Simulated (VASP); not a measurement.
# Mg₃Sb₂: relaxation of the cell

Mg₃Sb₂, P-3m1 (no. 164), 5 atoms in the cell. PBEsol; PAW potentials Sb, Mg (PBE set).

## Input

INCAR.step1:
```
PREC = Accurate ; ENCUT = 400
EDIFF = 1E-8 ; ISMEAR = 0
SIGMA = 0.02 ; LREAL = False
LASPH = True ; ALGO = Normal
NELM = 120 ; LWAVE = False
LCHARG = False ; GGA = PS
IBRION = 2 ; ISIF = 3
NSW = 60 ; EDIFFG = -0.005
KPAR = 4
```

INCAR.step2, as INCAR.step1 but for:
```
- IBRION = 2
- EDIFFG = -0.005
+ IBRION = 1
+ EDIFFG = -0.001
```

KPOINTS:
```
k-points
0
Gamma
  8 8 4
```

POSCAR.step1:
```
Mg3Sb2
1.0
    4.5820000000      0.0000000000      0.0000000000
   -2.2910000000      3.9681284001      0.0000000000
    0.0000000000      0.0000000000      7.2440000000
Sb Mg
2 3
Direct
    0.6666666667      0.3333333333      0.7650000000
    0.3333333333      0.6666666667      0.2350000000
    0.0000000000      0.0000000000      0.0000000000
    0.6666666667      0.3333333333      0.3700000000
    0.3333333333      0.6666666667      0.6300000000
```

Commands (each step's output is kept before the next begins):
```
cat potpaw_PBE.64/Sb/POTCAR potpaw_PBE.64/Mg/POTCAR > POTCAR
cp INCAR.step1 INCAR
cp POSCAR.step1 POSCAR
mpirun -np 4 vasp_std > vasp.out
cp CONTCAR POSCAR
cp INCAR.step2 INCAR
mpirun -np 4 vasp_std > vasp.out
```

## Result

- Volume (A^3): 129.083
- Pressure left (GPa): 0.00
- Ionic steps: 15
- SCF steps in all: 111

Ionic steps (each pass sets up its plane waves anew for its first cell):

| Pass | Step | Energy (eV) | Largest force (eV/A) | Volume (A^3/atom) | Pressure (GPa) | SCF steps |
|---|---|---|---|---|---|---|
| 1 | 1 | -16.11620 | 0.4766 | 26.3420 | -0.37 | 14 |
| 1 | 2 | -16.13951 | 0.3323 | 26.1075 | -0.14 | 9 |
| 1 | 3 | -16.15232 | 0.1112 | 25.7315 | 0.33 | 10 |
| 1 | 4 | -16.15885 | 0.0323 | 25.8864 | -0.09 | 9 |
| 1 | 5 | -16.15917 | 0.0289 | 25.9305 | -0.20 | 7 |
| 1 | 6 | -16.16020 | 0.0081 | 25.7813 | 0.06 | 8 |
| 1 | 7 | -16.16021 | 0.0099 | 25.7931 | 0.04 | 6 |
| 1 | 8 | -16.16024 | 0.0061 | 25.8174 | -0.01 | 6 |
| 1 | 9 | -16.16024 | 0.0060 | 25.8182 | -0.01 | 4 |
| 1 | 10 | -16.16025 | 0.0024 | 25.8147 | 0.00 | 7 |
| 2 | 11 | -16.16013 | 0.0024 | 25.8147 | 0.00 | 15 |
| 2 | 12 | -16.16013 | 0.0021 | 25.8149 | 0.00 | 4 |
| 2 | 13 | -16.16014 | 0.0015 | 25.8157 | 0.00 | 4 |
| 2 | 14 | -16.16014 | 0.0011 | 25.8160 | 0.00 | 4 |
| 2 | 15 | -16.16014 | 0.0003 | 25.8166 | -0.00 | 4 |

The volume after each pass is 25.8147, 25.8166 A^3/atom.

VASP 6.6.1 took 58 s on 4 cores (Intel Xeon 6975P-C (Granite Rapids)), a shared host.
